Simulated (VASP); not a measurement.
Crystal: MgPt.

```
Mg Pt
1.0
     5.04225    0.00000    0.00000
     0.00000    5.04225    0.00000
     0.00000    0.00000    5.04225
Mg Pt
4 4
Cartesian
  0.7851 1.7360 3.3063
  1.7360 3.3063 0.7851
  3.3063 0.7851 1.7360
  4.2571 4.2571 4.2571
  4.3029 3.2605 1.7818
  3.2605 1.7818 4.3029
  1.7818 4.3029 3.2605
  0.7394 0.7394 0.7394
```

The cell comes from a database or a generator and needn't be the stable form of this composition.

```yaml
Program: VASP 6.6.1
Task: relaxation of cell and atoms
Functional: PBE
Potentials_or_basis: VASP PAW PBE potentials, release 64 (Mg, Pt)
Cutoff: 600 eV
k_mesh: 4 × 4 × 4
Occupations: gaussian, width 0.1 eV
Spin: no spin polarisation
```

At the start: pressure 3.4 GPa; volume 16.02 Å³/atom.

Q: Where does the relaxation end?

A: Over 3 steps the energy falls by 4.7 meV/atom and the volume is 16.47 Å³/atom (+2.8 %); space group P2_13 (No. 198, to 0.05 Å).

The path:
```
step  energy change (eV)  largest force (eV/Å)  pressure (GPa)  volume (Å³)
   1              0.0000                0.0702            3.40       128.20
   2             -0.0164                0.0208           -2.32       134.60
   3             -0.0373                0.0288           -0.01       131.79
```

Final structure:
```cif
data_structure
_symmetry_space_group_name_H-M 'P 1'
_symmetry_Int_Tables_number 1
_cell_length_a 5.0890
_cell_length_b 5.0890
_cell_length_c 5.0890
_cell_angle_alpha 90.000
_cell_angle_beta 90.000
_cell_angle_gamma 90.000
_cell_volume 131.79
loop_
_atom_site_label
_atom_site_type_symbol
_atom_site_fract_x
_atom_site_fract_y
_atom_site_fract_z
_atom_site_occupancy
Mg1 Mg 0.15562 0.34438 0.65562 1
Mg2 Mg 0.34438 0.65562 0.15562 1
Mg3 Mg 0.65562 0.15562 0.34438 1
Mg4 Mg 0.84438 0.84438 0.84438 1
Pt1 Pt 0.85315 0.64685 0.35315 1
Pt2 Pt 0.64685 0.35315 0.85315 1
Pt3 Pt 0.35315 0.85315 0.64685 1
Pt4 Pt 0.14685 0.14685 0.14685 1
```

The PBE cell relaxation behind this (8 atoms in its input) took 91 s on one MPI rank of Intel Xeon Platinum 8375C (Ice Lake). Launch command: `mpirun -np 1 vasp_std > vasp.out`. The host was shared with other jobs, which can slow a run.
